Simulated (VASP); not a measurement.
# InF3 (R-3c) in VASP: a series of runs

InF3 is run at these levels: r2SCAN; tasks: single point.

All numbers are computed with VASP 6.6.1; they aren't measurements. Logs are shortened: lines on timing, memory, paths and dates and some standing lists are left out, and cuts for length are marked.

## Step 1: The cell of the first run

Symmetry: R-3c, No. 167, trigonal system. The conventional cell has a = 4.948 Å, b = 4.948 Å, c = 14.679 Å, α = 90.00°, β = 90.00°, γ = 120.00°. In (site symmetry -3) has 6 F at 2.06 Å within 2.7 Å. Within 2.7 Å of F (site symmetry 2) lie 2 In at 2.06 Å.

## Step 2: Single point, r2SCAN (12.97 Å³/atom)

The input, POSCAR:

```
InF3
1.0
    2.4741065901      1.4284261058      4.8931615492
   -2.4741065901      1.4284261058      4.8931615492
    0.0000000000     -2.8568522116      4.8931615492
In F
2 6
Direct
    0.0000000000      0.0000000000      0.0000000000
    0.5000000000      0.5000000000      0.5000000000
    0.9214283396      0.5785716604      0.2500000000
    0.2500000000      0.9214283396      0.5785716604
    0.5785716604      0.2500000000      0.9214283396
    0.0785716604      0.4214283396      0.7500000000
    0.7500000000      0.0785716604      0.4214283396
    0.4214283396      0.7500000000      0.0785716604
```

The input, INCAR.step1:

```
PREC = Accurate ; ENCUT = 520
ISMEAR = 0 ; SIGMA = 0.02
LREAL = False ; LASPH = True
NELM = 100 ; NBANDS = 44
GGA = PE ; ALGO = Normal
EDIFF = 1E-4 ; LWAVE = True
LCHARG = False
```

The input, INCAR.step2:

```
PREC = Accurate ; ENCUT = 520
EDIFF = 1E-6 ; ISMEAR = 0
SIGMA = 0.02 ; LREAL = False
LASPH = True ; NELM = 100
ALGO = Normal ; ISIF = 2
LWAVE = False ; LCHARG = False
METAGGA = R2SCAN ; LMIXTAU = True
NBANDS = 44 ; ISTART = 1
```

The input, KPOINTS:

```
regular mesh
0
Gamma
  6 6 6
```

Potentials or basis: VASP PAW PBE potentials, release 64 (In_d, F).

The run is started by

```
$ cat potpaw_PBE.64/In_d/POTCAR potpaw_PBE.64/F/POTCAR > POTCAR
$ cp INCAR.step1 INCAR
$ mpirun -np 1 vasp_std > vasp.out
$ cp INCAR.step2 INCAR
$ mpirun -np 1 vasp_std > vasp.out
```

OUTCAR:

```text
PREC = Accurate
   ENCUT = 520
   EDIFF = 1E-6
   ISMEAR = 0
   LREAL = False
   LASPH = True
   NELM = 100
   ISIF = 2
   METAGGA = R2SCAN
   ISTART = 1

 ion  position               nearest neighbor table
   1  0.000  0.000  0.000-   5 2.06   8 2.06   6 2.06   3 2.06   7 2.06   4 2.06   2 3.76   2 3.76
                             2 3.76   2 3.76   2 3.76   2 3.76
   2  0.500  0.500  0.500-   4 2.06   7 2.06   6 2.06   3 2.06   5 2.06   8 2.06   1 3.76   1 3.76
                             1 3.76   1 3.76   1 3.76   1 3.76
   3  0.921  0.579  0.250-   1 2.06   2 2.06
   4  0.250  0.921  0.579-   2 2.06   1 2.06
   5  0.579  0.250  0.921-   1 2.06   2 2.06
   6  0.079  0.421  0.750-   1 2.06   2 2.06
   7  0.750  0.079  0.421-   2 2.06   1 2.06
   8  0.421  0.750  0.079-   1 2.06   2 2.06

  LATTYP: Found a trigonal (rhomboedric) cell.
 ALAT       =     5.6660951726
 COS(alpha) =     0.6186716645

  Lattice vectors:

 A1 = (   2.4741065901,   1.4284261058,   4.8931615492)
 A2 = (  -2.4741065901,   1.4284261058,   4.8931615492)
 A3 = (   0.0000000000,  -2.8568522116,   4.8931615492)

Analysis of symmetry for initial positions (statically):
=====================================================================
 Subroutine PRICEL returns:
 Original cell was already a primitive cell.

 Routine SETGRP: Setting up the symmetry group for a
 trigonal (rhombohedral) supercell.

 Subroutine GETGRP returns: Found 12 space group operations
 (whereof  6 operations were pure point group operations)
 out of a pool of 12 trial point group operations.

The static configuration has the point symmetry S_6 .
 The point group associated with its full space group is D_3d.

Analysis of symmetry for dynamics (positions and initial velocities):
=====================================================================
 Subroutine PRICEL returns:
 Original cell was already a primitive cell.

 Routine SETGRP: Setting up the symmetry group for a
 trigonal (rhombohedral) supercell.

 Subroutine GETGRP returns: Found 12 space group operations
 (whereof  6 operations were pure point group operations)
 out of a pool of 12 trial point group operations.

The dynamic configuration has the point symmetry S_6 .
 The point group associated with its full space group is D_3d.

 Subroutine INISYM returns: Found 12 space group operations
 (whereof  6 operations are pure point group operations),
 and found     1 'primitive' translations

----------------------------------------------------------------------------------------

                                     Primitive cell

  volume of cell :     103.7569

  direct lattice vectors                    reciprocal lattice vectors
     2.474106590  1.428426106  4.893161549     0.202093152  0.116678536  0.068122282
    -2.474106590  1.428426106  4.893161549    -0.202093152  0.116678536  0.068122282
     0.000000000 -2.856852212  4.893161549     0.000000000 -0.233357072  0.068122282

  length of vectors
     5.666095173  5.666095173  5.666095173     0.243097035  0.243097035  0.243097035

  position of ions in fractional coordinates (direct lattice)
     0.000000000  0.000000000  0.000000000
     0.500000000  0.500000000  0.500000000
     0.921428340  0.578571660  0.250000000
     0.250000000  0.921428340  0.578571660
     0.578571660  0.250000000  0.921428340
     0.078571660  0.421428340  0.750000000
     0.750000000  0.078571660  0.421428340
     0.421428340  0.750000000  0.078571660

  ion indices of the primitive-cell ions
   primitive index   ion index
                 1           1
                 2           2
                 3           3
                 4           4
                 5           5
                 6           6
                 7           7
                 8           8

----------------------------------------------------------------------------------------

 KPOINTS: regular mesh

Automatic generation of k-mesh.
 Grid dimensions read from file:
 generate k-points for:    6    6    6

 Generating k-lattice:

  Cartesian coordinates                     Fractional coordinates (reciprocal lattice)
     0.033682192  0.019446423  0.011353714     0.166666667  0.000000000 -0.000000000
    -0.033682192  0.019446423  0.011353714     0.000000000  0.166666667 -0.000000000
     0.000000000 -0.038892845  0.011353714    -0.000000000 -0.000000000  0.166666667

  Length of vectors
     0.040516172  0.040516172  0.040516172

  Shift w.r.t. Gamma in fractional coordinates (k-lattice)
     0.000000000  0.000000000  0.000000000

 Subroutine IBZKPT returns following result:
 ===========================================

 Found     32 irreducible k-points:

 Following reciprocal coordinates:
            Coordinates               Weight
  0.000000  0.000000  0.000000      1.000000
  0.166667 -0.000000  0.000000      6.000000
  0.333333  0.000000 -0.000000      6.000000
  0.500000 -0.000000 -0.000000      3.000000
[... 49 lines left out ...]
   METAGGA = R2SCAN    functional components
   LHFCALC =     F    Hartree Fock is set to
   AEXX    =    0.0000 exact exchange contribution
   IVDW    =     0    specifies the selected vdW correction
   LEPSILON=     F    determine dielectric tensor
   LRPA    =     F    only Hartree local field effects (RPA)
 non-spin polarized calculation
 Gauss-broadening in eV      SIGMA  =   0.02
  energy-cutoff  :      520.00
  volume of cell :      103.76
 maximum number of plane-waves:      2813
   NGX = 21   NGY = 21   NGZ = 21

 number of electron      68.0000022 magnetization

 Free energy of the ion-electron system (eV)
  ---------------------------------------------------
  ext. energy  EPLUGINS =         0.00000000
  ---------------------------------------------------
  free energy    TOTEN  =       -85.80162347 eV

  energy without entropy =      -85.80162347  energy(sigma->0) =      -85.80162347

 E-fermi :  -0.3816     XC(G=0): -10.5695

 val. band max:       -0.4775122858   @ k =   0.0000   0.0000   0.0000
 cond. band min:       4.7045162514   @ k =   0.0000   0.0000   0.0000
 fundamental gap:      5.1820285372
 Fermi energy:        -0.3815978532

 k-point     1 :       0.0000    0.0000    0.0000
  band No.  band energies     occupation
      1     -22.2478      2.00000
      2     -21.7139      2.00000
      3     -21.7139      2.00000
      4     -21.6583      2.00000
      5     -21.4609      2.00000
      6     -21.4609      2.00000
[... 36 lines left out ...]
     43      14.7946      0.00000
     44      15.2006      0.00000

 k-point     2 :       0.1667   -0.0000    0.0000
  band No.  band energies     occupation
      1     -22.1941      2.00000
      2     -21.7240      2.00000
      3     -21.7042      2.00000
      4     -21.6498      2.00000
      5     -21.5023      2.00000
      6     -21.4908      2.00000
[... 36 lines left out ...]
     43      15.4276      0.00000
     44      15.8693      0.00000

 k-point     3 :       0.3333    0.0000   -0.0000
  band No.  band energies     occupation
      1     -22.0490      2.00000
      2     -21.7385      2.00000
      3     -21.6792      2.00000
      4     -21.6559      2.00000
      5     -21.5975      2.00000
      6     -21.5629      2.00000
[... 36 lines left out ...]
     43      15.7627      0.00000
     44      16.2782      0.00000

 k-point     4 :       0.5000   -0.0000   -0.0000
  band No.  band energies     occupation
      1     -21.8621      2.00000
      2     -21.8621      2.00000
      3     -21.6541      2.00000
      4     -21.6541      2.00000
      5     -21.6297      2.00000
      6     -21.6297      2.00000
[... 882 lines left out ...]
     43      15.5318      0.00000
     44      16.3687      0.00000

 k-point    23 :       0.5000    0.5000    0.1667
  band No.  band energies     occupation
      1     -21.9594      2.00000
      2     -21.8290      2.00000
      3     -21.6790      2.00000
      4     -21.6635      2.00000
      5     -21.5835      2.00000
      6     -21.5673      2.00000
[... 36 lines left out ...]
     43      15.3801      0.00000
     44      15.6327      0.00000

 k-point    24 :      -0.3333    0.5000    0.1667
  band No.  band energies     occupation
      1     -21.8847      2.00000
      2     -21.8218      2.00000
      3     -21.7124      2.00000
      4     -21.6855      2.00000
      5     -21.5955      2.00000
      6     -21.5847      2.00000
[... 36 lines left out ...]
     43      15.6550      0.00000
     44      16.0709      0.00000

 [... further k-points ...]

------------------------ aborting loop because EDIFF is reached ----------------------------------------

  FORCE on cell =-STRESS in cart. coord.  units (eV):
  Direction    XX          YY          ZZ          XY          YZ          ZX
  --------------------------------------------------------------------------------------
  -------------------------------------------------------------------------------------
  Total        3.5627662      3.5627662      3.7316739      0.0000000      0.0000000      0.0000000
  in kB       55.0149750     55.0149750     57.6231868      0.0000000      0.0000000      0.0000000
  external PRESSURE =      55.8843789 kB  Pullay stress =       0.0000000 kB

 VOLUME and BASIS-vectors are now :
 -----------------------------------------------------------------------------
  energy-cutoff  :      520.00
  volume of cell :      103.76
      direct lattice vectors                 reciprocal lattice vectors
     2.474106590  1.428426106  4.893161549     0.202093152  0.116678536  0.068122282
    -2.474106590  1.428426106  4.893161549    -0.202093152  0.116678536  0.068122282
     0.000000000 -2.856852212  4.893161549     0.000000000 -0.233357072  0.068122282

 POSITION                                       TOTAL-FORCE (eV/Angst)
 -----------------------------------------------------------------------------------
      0.00000      0.00000      0.00000        -0.000000     -0.000000      0.000000
      0.00000      0.00000      7.33974        -0.000000     -0.000000      0.000000
      0.84826      1.42843      8.56303         0.067152     -0.000000     -0.000000
     -1.66119      0.02041      8.56303        -0.033576      0.058155      0.000000
      0.81292     -1.44883      8.56303        -0.033576     -0.058155      0.000000
     -0.84826     -1.42843      6.11645        -0.067152     -0.000000     -0.000000
      1.66119     -0.02041      6.11645         0.033576     -0.058155      0.000000
     -0.81292      1.44883      6.11645         0.033576      0.058155      0.000000
 -----------------------------------------------------------------------------------
    total drift:                                0.000000     -0.000000      0.000000

  FREE ENERGIE OF THE ION-ELECTRON SYSTEM (eV)
  ---------------------------------------------------
  free  energy   TOTEN  =       -85.8016234715 eV

  energy  without entropy=      -85.8016234715  energy(sigma->0) =      -85.80162347
```

Wall time 8.3 min (1 thread of Intel Xeon 6975P-C (Granite Rapids), shared host); peak memory 0.34 GiB.

Results:

```yaml
Free_energy: -85.8016 eV
Pressure: 5.6 GPa
Largest_force: 0.067 eV/Å
Band_gap_on_the_k_mesh: 5.18 eV
```

Forces on the atoms (eV/Å):
```
In   0.000  0.000  0.000
In   0.000  0.000  0.000
F    0.067  0.000  0.000
F   -0.034  0.058  0.000
F   -0.034 -0.058  0.000
F   -0.067  0.000  0.000
F    0.034 -0.058  0.000
F    0.034  0.058  0.000
```

Levels at points of the mesh, in eV from the valence-band top:
```tsv
k point	band 32	band 33	band 34	band 35	band 36	band 37
(0.00, 0.00, 0.00)	-0.21	0.00	0.00	5.18	10.88	11.67
(0.50, 0.00, 0.00)	-0.31	-0.24	-0.24	8.03	8.03	12.52
(0.50, 0.50, 0.00)	-0.17	-0.16	-0.07	7.96	9.49	10.88
(0.50, 0.50, 0.50)	-0.11	-0.11	-0.11	7.67	7.67	13.43
```

Caveat: the cell stands under pressure; the PAW data sets were made with another functional, which shifts forces and pressure a little; spin-orbit coupling is left out, which moves the levels of the heavy elements. A k mesh can miss the band edges.

## Step 3: Single point, r2SCAN (13.41 Å³/atom)

This run uses another cell than the first one, of 13.41 Å³/atom.

The input, POSCAR:

```
InF3
1.0
    2.5140437825      1.4514838546      4.9004889385
   -2.5140437825      1.4514838546      4.9004889385
    0.0000000000     -2.9029677092      4.9004889385
In F
2 6
Direct
    0.0000000000      0.0000000000      0.0000000000
    0.5000000000      0.5000000000      0.5000000000
    0.9132174647      0.5867825353      0.2500000000
    0.2500000000      0.9132174647      0.5867825353
    0.5867825353      0.2500000000      0.9132174647
    0.0867825353      0.4132174647      0.7500000000
    0.7500000000      0.0867825353      0.4132174647
    0.4132174647      0.7500000000      0.0867825353
```

The input, INCAR.step1:

```
SYSTEM = InF3
  ALGO = Normal
  EDIFF = 1E-4
  ENCUT = 520
  GGA = PE
  ISMEAR = 0
  LASPH = .TRUE.
  LCHARG = .FALSE.
  LREAL = .FALSE.
  LWAVE = .TRUE.
  NBANDS = 44
  NELM = 60
  PREC = Accurate
  SIGMA = 0.02
```

The input, INCAR.step2:

```
SYSTEM = InF3
  ALGO = Normal
  EDIFF = 1E-6
  ENCUT = 520
  ISIF = 2
  ISMEAR = 0
  ISTART = 1
  LASPH = .TRUE.
  LCHARG = .FALSE.
  LMIXTAU = .TRUE.
  LREAL = .FALSE.
  LWAVE = .FALSE.
  METAGGA = R2SCAN
  NBANDS = 44
  NELM = 60
  PREC = Accurate
  SIGMA = 0.02
```

The input, KPOINTS:

```
k-points
0
G
  6 6 6
  0 0 0
```

Potentials or basis: VASP PAW PBE potentials, release 64 (In_d, F).

The run is started by

```
$ cat potpaw_PBE.64/In_d/POTCAR potpaw_PBE.64/F/POTCAR > POTCAR
$ cp INCAR.step1 INCAR
$ mpirun -np 1 vasp_std > vasp.out
$ cp INCAR.step2 INCAR
$ mpirun -np 1 vasp_std > vasp.out
```

Wall time 8.2 min (1 thread of Intel Xeon 6975P-C (Granite Rapids), shared host); peak memory 0.34 GiB.

Results (log left out):

* Free energy: -85.8940 eV
* Pressure: 3.6 GPa
* Largest force: 0.062 eV/Å
* Band gap on the k mesh: 5.17 eV

Forces in eV/Å, atoms in the order of the input:
```
In   0.000  0.000  0.000
In   0.000  0.000  0.000
F    0.062  0.000  0.000
F   -0.031  0.054  0.000
F   -0.031 -0.054  0.000
F   -0.062  0.000  0.000
F    0.031 -0.054  0.000
F    0.031  0.054  0.000
```

Stress tensor (GPa, compression positive):
```
3.52 0.00 0.00
0.00 3.52 0.00
0.00 0.00 3.80
```

Levels at points of the mesh, in eV from the valence-band top:
```csv
k point,band 32,band 33,band 34,band 35,band 36,band 37
"(0.00, 0.00, 0.00)",-0.19,0.00,0.00,5.17,10.86,11.71
"(0.50, 0.00, 0.00)",-0.30,-0.19,-0.19,7.97,7.97,12.46
"(0.50, 0.50, 0.00)",-0.17,-0.09,-0.04,7.89,9.46,10.86
"(0.50, 0.50, 0.50)",-0.10,-0.10,-0.10,7.65,7.65,13.32
```

Caveat: the cell stands under pressure; the PAW data sets were made with another functional, which shifts forces and pressure a little; spin-orbit coupling is left out, which moves the levels of the heavy elements. A k mesh can miss the band edges.

## Step 4: Single point, r2SCAN (13.85 Å³/atom)

This run uses another cell than the first one, of 13.85 Å³/atom.

The input, POSCAR:

```
InF3
1.0
    2.5550267186      1.4751453638      4.9009543345
   -2.5550267186      1.4751453638      4.9009543345
    0.0000000000     -2.9502907275      4.9009543345
In F
2 6
Direct
    0.0000000000      0.0000000000      0.0000000000
    0.5000000000      0.5000000000      0.5000000000
    0.9041783762      0.5958216238      0.2500000000
    0.2500000000      0.9041783762      0.5958216238
    0.5958216238      0.2500000000      0.9041783762
    0.0958216238      0.4041783762      0.7500000000
    0.7500000000      0.0958216238      0.4041783762
    0.4041783762      0.7500000000      0.0958216238
```

The input, INCAR.step1:

```
ALGO = Normal ; EDIFF = 1E-4
ENCUT = 520 ; GGA = PE
ISMEAR = 0 ; LASPH = True
LCHARG = False ; LREAL = False
LWAVE = True ; NBANDS = 44
NELM = 60 ; PREC = Accurate
SIGMA = 0.02
```

The input, INCAR.step2:

```
ALGO = Normal ; EDIFF = 1E-6
ENCUT = 520 ; ISIF = 2
ISMEAR = 0 ; ISTART = 1
LASPH = True ; LCHARG = False
LMIXTAU = True ; LREAL = False
LWAVE = False ; METAGGA = R2SCAN
NBANDS = 44 ; NELM = 60
PREC = Accurate ; SIGMA = 0.02
```

The input, KPOINTS:

```
k-points
0
Gamma
  6 6 6
```

The run is started by

```
$ cat potpaw_PBE.64/In_d/POTCAR potpaw_PBE.64/F/POTCAR > POTCAR
$ cp INCAR.step1 INCAR
$ mpirun -np 1 vasp_std > vasp.out
$ cp INCAR.step2 INCAR
$ mpirun -np 1 vasp_std > vasp.out
```

Run time: 9.7 min. Hardware: 1 thread of Intel Xeon 6975P-C (Granite Rapids), shared host; peak memory 0.42 GiB.

Results (log left out):

```yaml
Free_energy: -85.9483 eV
Pressure: 2.2 GPa
Largest_force: 0.061 eV/Å
Band_gap_on_the_k_mesh: 5.17 eV
```

Forces on the atoms (eV/Å):
```
In   0.000  0.000  0.000
In   0.000  0.000  0.000
F    0.061  0.000  0.000
F   -0.030  0.053  0.000
F   -0.030 -0.053  0.000
F   -0.061  0.000  0.000
F    0.030 -0.053  0.000
F    0.030  0.053  0.000
```

Stress tensor (GPa, compression positive):
```
2.18 0.00 0.00
0.00 2.18 0.00
0.00 0.00 2.38
```

Levels at points of the mesh, in eV from the valence-band top:
| k point | band 31 | band 32 | band 33 | band 34 | band 35 | band 36 | band 37 | band 38 |
| --- | --- | --- | --- | --- | --- | --- | --- | --- |
| (0.00, 0.00, 0.00) | -0.16 | -0.16 | 0.00 | 0.00 | 5.17 | 10.87 | 11.75 | 13.09 |
| (0.50, 0.00, 0.00) | -0.28 | -0.28 | -0.15 | -0.15 | 7.92 | 7.92 | 12.40 | 12.40 |
| (0.50, 0.50, 0.00) | -0.29 | -0.18 | -0.06 | 0.00 | 7.83 | 9.45 | 10.84 | 11.89 |
| (0.50, 0.50, 0.50) | -0.11 | -0.11 | -0.11 | -0.11 | 7.65 | 7.65 | 13.20 | 13.20 |

Caveat: the PAW data sets were made with another functional, which shifts forces and pressure a little; spin-orbit coupling is left out, which moves the levels of the heavy elements.

## Step 5: Overview

| cell | gap on the mesh (eV) | pressure (GPa) | largest force (eV/Å) |
| --- | --- | --- | --- |
| a = 5.666 Å, angles 51.8°, 8 atoms, atomic positions A | 5.18 | 5.6 | 0.07 |
| a = 5.696 Å, angles 52.4°, 8 atoms, atomic positions B | 5.17 | 3.6 | 0.06 |
| a = 5.720 Å, angles 53.1°, 8 atoms, atomic positions C | 5.17 | 2.2 | 0.06 |

Alike in all rows: task single point; level r2SCAN; potentials or basis VASP PAW PBE potentials, release 64 (In_d, F); no spin polarisation; k mesh 6 × 6 × 6; cutoff (eV) 520; smearing gaussian 0.02 eV.

Caveats: the PAW data sets were made with another functional, which shifts forces and pressure a little; spin-orbit coupling is left out, which moves the levels of the heavy elements; the cell stands under pressure (at least some runs).

Total energies depend on the potentials used, so only differences within one code and one set of settings carry meaning.
